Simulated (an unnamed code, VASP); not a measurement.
## AlN: VASP beside the unnamed code

Aim: how closely do two programs agree when they are given the same cell, functional and k mesh? The cell is taken from a series of VASP runs on this material, whose earlier steps may have relaxed, scaled or displaced it; both programs get it as it stands.

Calculated with the unnamed code; plane waves, with VASP 6.6.1 beside it; elastic constants at PBEsol.

### Step 1. Set-up

Symmetry: P6_3mc, No. 186, hexagonal system. Conventional cell: a = 3.129 Å, b = 3.129 Å, c = 5.008 Å, α = 90.00°, β = 90.00°, γ = 120.00°. Nearest to Al lie 4 N at 1.90 to 1.91 Å. N has 4 Al at 1.90 to 1.91 Å nearest. Farther neighbours and most contacts between anions are not listed.

### Step 2. VASP: elastic constants, PBEsol

Elastic constants are differences of stresses under small strains, so they test the stress and the mesh.

Lines of VASP's logs that name or quote its potential files are left out.

INCAR reads:

```
SYSTEM = AlN
PREC = Accurate
ENCUT = 800
EDIFF = 1E-07
NELM = 100
ISMEAR = 0
SIGMA = 0.03
LREAL = .FALSE.
ALGO = Normal
GGA = PS
NBANDS = 14
LORBIT = 11
LWAVE = .FALSE.
LCHARG = .FALSE.
KPAR = 8
IBRION = 6
NFREE = 2
POTIM = 0.015
ISIF = 3
NSW = 1
```

POSCAR reads:

```
AlN
1.0
    3.1288936044      0.0000000000      0.0000000000
   -1.5644468023      2.7097013473      0.0000000000
    0.0000000000      0.0000000000      5.0079539984
Al N
2 2
Direct
    0.6666666667      0.3333333333      0.5014918702
    0.3333333333      0.6666666667      0.0014918702
    0.6666666667      0.3333333333      0.8835081298
    0.3333333333      0.6666666667      0.3835081298
```

KPOINTS reads:

```
Automatic mesh
0
Gamma
8 8 4
0 0 0
```

Potentials, in the order of the species: Al and N (PBE family, release 64).

Started as:

```
$ mpirun -np 8 vasp_std
```

Numbers of over 12 decimals in the logs are rounded to 6 here.

What it wrote:

```text
[banner, memory and clock lines left out]
running    8 mpi-ranks, on    1 nodes
 distrk:  each k-point on    1 cores,    8 groups
 distr:  one band on    1 cores,    1 groups

 POSCAR found type information on POSCAR AlN
 POSCAR found :  2 types and       4 ions
|                                                                             |
|           W    W    AA    RRRRR   N    N  II  N    N   GGGG   !!!           |
|           W    W   A  A   R    R  NN   N  II  NN   N  G    G  !!!           |
|           W    W  A    A  R    R  N N  N  II  N N  N  G       !!!           |
|           W WW W  AAAAAA  RRRRR   N  N N  II  N  N N  G  GGG   !            |
|           WW  WW  A    A  R   R   N   NN  II  N   NN  G    G                |
|           W    W  A    A  R    R  N    N  II  N    N   GGGG   !!!           |
|                                                                             |
|     For optimal performance we recommend to set                             |
|       NCORE = 2 up to number-of-cores-per-socket                            |
|     NCORE specifies how many cores store one orbital (NPAR=cpu/NCORE).      |
|     This setting can greatly improve the performance of VASP for DFT.       |
|     The default, NCORE=1 might be grossly inefficient on modern             |
|     multi-core architectures or massively parallel machines. Do your        |
|     Unfortunately you need to use the default for GW and RPA                |
|     calculations (for HF NCORE is supported but not extensively tested      |
|     yet).                                                                   |
|                                                                             |

|                                                                             |
|               ----> ADVICE to this user running VASP <----                  |
|                                                                             |
|     You enforced a specific xc type in the INCAR file but a different       |
|     [... a line on the potential file left out ...]
|     I HOPE YOU KNOW WHAT YOU ARE DOING!                                     |
|                                                                             |

 LDA part: xc-table for (Slater+PW92), standard interpolation
 POSCAR, INCAR and KPOINTS ok, starting setup
 FFT: planning ... GRIDC
 FFT: planning ... GRID_SOFT
 FFT: planning ... GRID
 WAVECAR not read
 entering main loop
       N       E                     dE             d eps       ncg     rms          rms(c)
DAV:   1     0.676198018067E+02    0.67620E+02   -0.97427E+03   840   0.146E+03
DAV:   2    -0.295446322701E+02   -0.97164E+02   -0.87963E+02  1124   0.281E+02
DAV:   3    -0.356514270392E+02   -0.61068E+01   -0.60698E+01  1170   0.750E+01
DAV:   4    -0.357169823549E+02   -0.65555E-01   -0.65539E-01   942   0.942E+00
DAV:   5    -0.357179465364E+02   -0.96418E-03   -0.96408E-03  1164   0.112E+00    0.116E+01
DAV:   6    -0.313541808939E+02    0.43638E+01   -0.11926E+01  1098   0.296E+01    0.409E+00
DAV:   7    -0.313576566192E+02   -0.34757E-02   -0.76993E-01   936   0.653E+00    0.283E+00
DAV:   8    -0.313261255352E+02    0.31531E-01   -0.87907E-02  1014   0.320E+00    0.588E-01
DAV:   9    -0.313199792551E+02    0.61463E-02   -0.18291E-02  1176   0.116E+00    0.261E-01
DAV:  10    -0.313204852077E+02   -0.50595E-03   -0.27084E-03   960   0.401E-01    0.197E-01
DAV:  11    -0.313203012062E+02    0.18400E-03   -0.40934E-04  1134   0.171E-01    0.403E-02
DAV:  12    -0.313203002239E+02    0.98225E-06   -0.14482E-05  1056   0.379E-02    0.109E-02
DAV:  13    -0.313202992584E+02    0.96559E-06   -0.91644E-06  1146   0.276E-02    0.501E-03
DAV:  14    -0.313202991810E+02    0.77390E-07   -0.44399E-07   996   0.538E-03
   1 F= -.31320299E+02 E0= -.31320299E+02  d E =-.312307E-14
[... from here on, the cycles between the ionic steps are left out ...]
  12 F= -.31316595E+02 E0= -.31316595E+02  d E =-.978784E-11
  13 F= -.31316596E+02 E0= -.31316596E+02  d E =-.105773E-10
  14 F= -.31318606E+02 E0= -.31318606E+02  d E =-.126006E-11
  15 F= -.31318606E+02 E0= -.31318606E+02  d E =-.118311E-11
  16 F= -.31318099E+02 E0= -.31318099E+02  d E =-.115125E-15
  17 F= -.31317961E+02 E0= -.31317961E+02  d E =-.421372E-22
  18 F= -.31318601E+02 E0= -.31318601E+02  d E =-.842755E-11
  19 F= -.31318601E+02 E0= -.31318601E+02  d E =-.954327E-12
  20 F= -.31318114E+02 E0= -.31318114E+02  d E =-.119797E-22
 Finite differences progress:
  Degree of freedom:  10/ 10
  Displacement:        1/  2
  Total:              19/ 20
 bond charge predicted
       N       E                     dE             d eps       ncg     rms          rms(c)
DAV:   1    -0.313204655403E+02   -0.23517E-02   -0.32958E+00   980   0.143E+01    0.293E-01
DAV:   2    -0.313190749790E+02    0.13906E-02   -0.22473E-02  1298   0.137E+00    0.137E-01
DAV:   3    -0.313182438503E+02    0.83113E-03   -0.20239E-03  1184   0.450E-01    0.384E-02
DAV:   4    -0.313182710465E+02   -0.27196E-04   -0.49970E-04  1298   0.196E-01    0.251E-02
DAV:   5    -0.313182675327E+02    0.35139E-05   -0.55331E-06  1328   0.247E-02    0.122E-02
DAV:   6    -0.313182669788E+02    0.55384E-06   -0.15232E-06  1216   0.122E-02    0.246E-03
DAV:   7    -0.313182669664E+02    0.12431E-07   -0.16663E-07  1116   0.545E-03
  21 F= -.31318267E+02 E0= -.31318267E+02  d E =-.443522E-16
 Finite differences progress:
  Degree of freedom:  10/ 10
  Displacement:        2/  2
  Total:              20/ 20
```

OUTCAR, selected parts (step 2):

```text
ion  position               nearest neighbor table
   1  0.667  0.333  0.501-   4 1.90   4 1.90   4 1.90   3 1.91   2 3.09   2 3.09   2 3.09   2 3.09
                             2 3.09   2 3.09
   2  0.333  0.667  0.001-   3 1.90   3 1.90   3 1.90   4 1.91   1 3.09   1 3.09   1 3.09   1 3.09
                             1 3.09   1 3.09
   3  0.667  0.333  0.884-   2 1.90   2 1.90   2 1.90   1 1.91
   4  0.333  0.667  0.384-   1 1.90   1 1.90   1 1.90   2 1.91

  LATTYP: Found a hexagonal cell.
 ALAT       =     3.1288936044
 C/A-ratio  =     1.6005510674

 Subroutine GETGRP returns: Found 12 space group operations
 (whereof  6 operations were pure point group operations)

The static configuration has the point symmetry C_3v.
 The point group associated with its full space group is C_6v.

 Found     30 irreducible k-points:

   k-points           NKPTS =     30   k-points in BZ     NKDIM =     30   number of bands    NBANDS=     14

   dimension x,y,z NGX =    30 NGY =   30 NGZ =   48
   dimension x,y,z NGXF=    60 NGYF=   60 NGZF=   96

   ENCUT  =  800.0 eV  58.80 Ry    7.67 a.u.   7.22  7.22 11.55*2*pi/ulx,y,z

   NELECT =      16.0000    total number of electrons

 k-points in reciprocal lattice and weights: Automatic mesh
   0.00000000  0.00000000  0.00000000       0.004
   0.12500000  0.00000000  0.00000000       0.023
   0.25000000  0.00000000  0.00000000       0.023
   0.37500000 -0.00000000  0.00000000       0.023
   0.50000000  0.00000000  0.00000000       0.012
   0.12500000  0.12500000  0.00000000       0.023
   0.25000000  0.12500000  0.00000000       0.047
   0.37500000  0.12500000  0.00000000       0.047
   0.25000000  0.25000000  0.00000000       0.023
[...]
0.25000000  0.25000000  0.50000000       0.023
   0.37500000  0.25000000  0.50000000       0.023

 average (electrostatic) potential at core
       1 -71.5637       2 -71.6103       3 -60.1637       4 -60.1690

 E-fermi :   6.0464

 k-point     1 :       0.0000    0.0000    0.0000
  band No.  band energies     occupation
    ...
      4       5.0493      2.00000
      5       5.0493      2.00000
      6       5.7008      2.00000
      7       5.7008      2.00000
      8       5.8875      2.00000
      9       9.8961      0.00000
     10      12.3295      0.00000
     11      16.2696      0.00000
     12      16.8280      0.00000
     13      16.8280      0.00000
    ...

 k-point     2 :       0.1250    0.0000    0.0000
  band No.  band energies     occupation
    ...
      4       4.1749      2.00000
      5       4.8064      2.00000
      6       4.8664      2.00000
      7       5.6627      2.00000
      8       5.7970      2.00000
      9      10.7383      0.00000
     10      13.0654      0.00000
     11      15.4633      0.00000
     12      15.7611      0.00000
     13      17.3813      0.00000
    ...

 k-point     3 :       0.2500    0.0000    0.0000
  band No.  band energies     occupation
    ...
      4       2.4524      2.00000
      5       3.4413      2.00000
      6       4.3420      2.00000
      7       5.4501      2.00000
      8       5.4974      2.00000
      9      11.8921      0.00000
     10      13.2983      0.00000
     11      13.7889      0.00000
     12      15.7015      0.00000
     13      17.2778      0.00000
    ...

  Total       -0.8523101     -0.8523101     -0.5525453      0.0000000      0.0000000     -0.0000000
  in kB      -32.1614521    -32.1614521    -20.8499947      0.0000000      0.0000000     -0.0000000
  external PRESSURE =     -28.3909663 kB  Pullay stress =       0.0000000 kB

  energy-cutoff  :      800.00
  volume of cell :       42.46
      direct lattice vectors                 reciprocal lattice vectors
     3.128893604  0.000000000  0.000000000     0.319601791  0.184522180  0.000000000
    -1.564446802  2.709701347  0.000000000     0.000000000  0.369044360  0.000000000
     0.000000000  0.000000000  5.007953998     0.000000000  0.000000000  0.199682345

 POSITION                                       TOTAL-FORCE (eV/Angst)
 -----------------------------------------------------------------------------------
      1.56445      0.90323      2.51145        -0.000000      0.000000     -0.087771
     -0.00000      1.80647      0.00747        -0.000000      0.000000     -0.084696
      1.56445      0.90323      4.40957         0.000000      0.000000      0.281065
     -0.00000      1.80647      1.92059         0.000000     -0.000000     -0.108598
 -----------------------------------------------------------------------------------
    total drift:                               -0.000000     -0.000000      0.000918

  FREE ENERGIE OF THE ION-ELECTRON SYSTEM (eV)
  ---------------------------------------------------
  free  energy   TOTEN  =       -31.3182669664 eV

  energy  without entropy=      -31.3182669664  energy(sigma->0) =      -31.31826697

  SYMMETRIZED ELASTIC MODULI (kBar)
 Direction    XX          YY          ZZ          XY          YZ          ZX
 --------------------------------------------------------------------------------
 XX        4385.8674    971.7256    627.7716     -0.0000     -0.0000      0.0000
 YY         971.7256   4385.8674    627.7716     -0.0000      0.0000      0.0000
 ZZ         627.7716    627.7716   4327.9227     -0.0000     -0.0000      0.0000
 XY          -0.0000     -0.0000     -0.0000   1707.0709      0.0000      0.0000
 YZ          -0.0000      0.0000     -0.0000     -0.0000   1243.2253     -0.0000
 ZX           0.0000      0.0000      0.0000     -0.0000     -0.0000   1243.2254
 --------------------------------------------------------------------------------

 Eigenvectors and eigenvalues of the dynamical matrix
 ----------------------------------------------------

   1 f  =   21.095958 THz   132.549813 2PiTHz  703.685415 cm-1    87.245833 meV
             X         Y         Z           dx          dy          dz
      1.564447  0.903234  2.511448    -0.000000    0.000000   -0.008770
     -0.000000  1.806468  0.007471    -0.000000    0.000000    0.008770
      1.564447  0.903234  4.424568     0.000000   -0.000000   -0.707052
     -0.000000  1.806468  1.920591     0.000000   -0.000000    0.707052

   2 f  =   19.543562 THz   122.795819 2PiTHz  651.903042 cm-1    80.825640 meV
             X         Y         Z           dx          dy          dz
      1.564447  0.903234  2.511448     0.119191   -0.395723   -0.000000
     -0.000000  1.806468  0.007471     0.119191   -0.395723   -0.000000
      1.564447  0.903234  4.424568    -0.165472    0.549377    0.000000
     -0.000000  1.806468  1.920591    -0.165472    0.549377    0.000000

   3 f  =   19.543562 THz   122.795819 2PiTHz  651.903042 cm-1    80.825640 meV
             X         Y         Z           dx          dy          dz
      1.564447  0.903234  2.511448     0.395723    0.119191   -0.000000
     -0.000000  1.806468  0.007471     0.395723    0.119191   -0.000000
      1.564447  0.903234  4.424568    -0.549377   -0.165472    0.000000
     -0.000000  1.806468  1.920591    -0.549377   -0.165472    0.000000

   4 f  =   19.178206 THz   120.500224 2PiTHz  639.716105 cm-1    79.314653 meV
             X         Y         Z           dx          dy          dz
      1.564447  0.903234  2.511448     0.109916   -0.364923   -0.000000
     -0.000000  1.806468  0.007471    -0.109916    0.364923   -0.000000
      1.564447  0.903234  4.424568     0.171776   -0.570300    0.000000
     -0.000000  1.806468  1.920591    -0.171776    0.570300    0.000000

   5 f  =   19.178206 THz   120.500224 2PiTHz  639.716105 cm-1    79.314653 meV
             X         Y         Z           dx          dy          dz
      1.564447  0.903234  2.511448     0.364923    0.109916   -0.000000
     -0.000000  1.806468  0.007471    -0.364923   -0.109916   -0.000000
      1.564447  0.903234  4.424568     0.570300    0.171776    0.000000
     -0.000000  1.806468  1.920591    -0.570300   -0.171776    0.000000

   6 f  =   17.857855 THz   112.204212 2PiTHz  595.673926 cm-1    73.854121 meV
             X         Y         Z           dx          dy          dz
      1.564447  0.903234  2.511448     0.000000   -0.000000    0.413242
     -0.000000  1.806468  0.007471    -0.000000    0.000000    0.413242
      1.564447  0.903234  4.424568     0.000000   -0.000000   -0.573787
     -0.000000  1.806468  1.920591    -0.000000    0.000000   -0.573787

   7 f  =   16.025217 THz   100.689410 2PiTHz  534.543709 cm-1    66.274943 meV
             X         Y         Z           dx          dy          dz
      1.564447  0.903234  2.511448    -0.000000   -0.000000    0.707052
     -0.000000  1.806468  0.007471    -0.000000    0.000000   -0.707052
      1.564447  0.903234  4.424568     0.000000   -0.000000   -0.008770
     -0.000000  1.806468  1.920591     0.000000    0.000000    0.008770

   8 f  =    7.069213 THz    44.417178 2PiTHz  235.803580 cm-1    29.235905 meV
             X         Y         Z           dx          dy          dz
      1.564447  0.903234  2.511448     0.171773   -0.570301    0.000000
     -0.000000  1.806468  0.007471    -0.171773    0.570301    0.000000
      1.564447  0.903234  4.424568    -0.109914    0.364924    0.000000
     -0.000000  1.806468  1.920591     0.109914   -0.364924    0.000000

   9 f  =    7.069213 THz    44.417178 2PiTHz  235.803580 cm-1    29.235905 meV
             X         Y         Z           dx          dy          dz
      1.564447  0.903234  2.511448     0.570301    0.171773    0.000000
     -0.000000  1.806468  0.007471    -0.570301   -0.171773    0.000000
      1.564447  0.903234  4.424568    -0.364924   -0.109914    0.000000
     -0.000000  1.806468  1.920591     0.364924    0.109914    0.000000

  10 f/i=    0.000630 THz     0.003961 2PiTHz    0.021026 cm-1     0.002607 meV
             X         Y         Z           dx          dy          dz
      1.564447  0.903234  2.511448     0.083391   -0.567664    0.000000
     -0.000000  1.806468  0.007471     0.083391   -0.567664    0.000000
      1.564447  0.903234  4.424568     0.060068   -0.408895    0.000000
     -0.000000  1.806468  1.920591     0.060068   -0.408895    0.000000

  11 f/i=    0.000630 THz     0.003961 2PiTHz    0.021026 cm-1     0.002607 meV
             X         Y         Z           dx          dy          dz
      1.564447  0.903234  2.511448     0.567664    0.083391    0.000000
     -0.000000  1.806468  0.007471     0.567664    0.083391    0.000000
      1.564447  0.903234  4.424568     0.408895    0.060068    0.000000
     -0.000000  1.806468  1.920591     0.408895    0.060068    0.000000

  12 f/i=    0.001891 THz     0.011884 2PiTHz    0.063088 cm-1     0.007822 meV
             X         Y         Z           dx          dy          dz
      1.564447  0.903234  2.511448    -0.000000    0.000000    0.573787
     -0.000000  1.806468  0.007471    -0.000000    0.000000    0.573787
      1.564447  0.903234  4.424568    -0.000000    0.000000    0.413242
     -0.000000  1.806468  1.920591    -0.000000    0.000000    0.413242

 ELASTIC MODULI CONTR FROM IONIC RELAXATION (kBar)
 Direction    XX          YY          ZZ          XY          YZ          ZX
 --------------------------------------------------------------------------------
 XX        -657.7135    320.8848    374.5423      0.0000      0.0000      0.0000
 YY         320.8848   -657.7135    374.5423      0.0000      0.0000     -0.0000
 ZZ         374.5423    374.5423   -832.9573     -0.0000     -0.0000      0.0000
 XY           0.0000      0.0000     -0.0000   -489.2992      0.0000     -0.0000
 YZ           0.0000      0.0000     -0.0000      0.0000   -129.7478      0.0000
 ZX           0.0000     -0.0000      0.0000     -0.0000      0.0000   -129.7478
 --------------------------------------------------------------------------------

 TOTAL ELASTIC MODULI (kBar)
 Direction    XX          YY          ZZ          XY          YZ          ZX
 --------------------------------------------------------------------------------
 XX        3728.1539   1292.6105   1002.3139     -0.0000      0.0000      0.0000
 YY        1292.6105   3728.1539   1002.3139     -0.0000      0.0000     -0.0000
 ZZ        1002.3139   1002.3139   3494.9654     -0.0000     -0.0000      0.0000
 XY          -0.0000     -0.0000     -0.0000   1217.7717      0.0000     -0.0000
 YZ           0.0000      0.0000     -0.0000      0.0000   1113.4775     -0.0000
 ZX           0.0000     -0.0000      0.0000     -0.0000     -0.0000   1113.4776
 --------------------------------------------------------------------------------

 total charge
# of ion       s       p       d       tot
------------------------------------------
    1        0.367   0.434   0.000   0.801
    2        0.367   0.434   0.000   0.801
    3        1.213   2.581   0.000   3.794
    4        1.213   2.581   0.000   3.794
--------------------------------------------------
tot          3.158   6.031   0.000   9.189

[... 2 further parts left out ...]
```

CONTCAR:

```
AlN
   1.00000000000000
     3.1288936044000000    0.0000000000000000    0.0000000000000000
    -1.5644468023000000    2.7097013472999998    0.0000000000000000
     0.0000000000000000    0.0000000000000000    5.0079539983999997
  Al              N
     2     2
Direct
     0.6666666667000030    0.3333333332999970    0.5014918701999989
     0.3333333332999970    0.6666666667000030    0.0014918701999989
     0.6666666667000029    0.3333333332999970    0.8805128946191663
     0.3333333332999970    0.6666666667000030    0.3835081297999992
```

(Continued in part 2 of 2.)

[Lines on the potential files, build, host, timing and source positions are cut from VASP's logs without a mark.]

[Logs are printed without paths, hosts, clocks, repeated set-up lines and the standing remarks that a program may print on its own settings, such as how far it seeks lower states.]

[Hosts, paths, dates, database ids (printed as entryN), source tags and the programs' standing remarks are cut or masked in the printed files.]
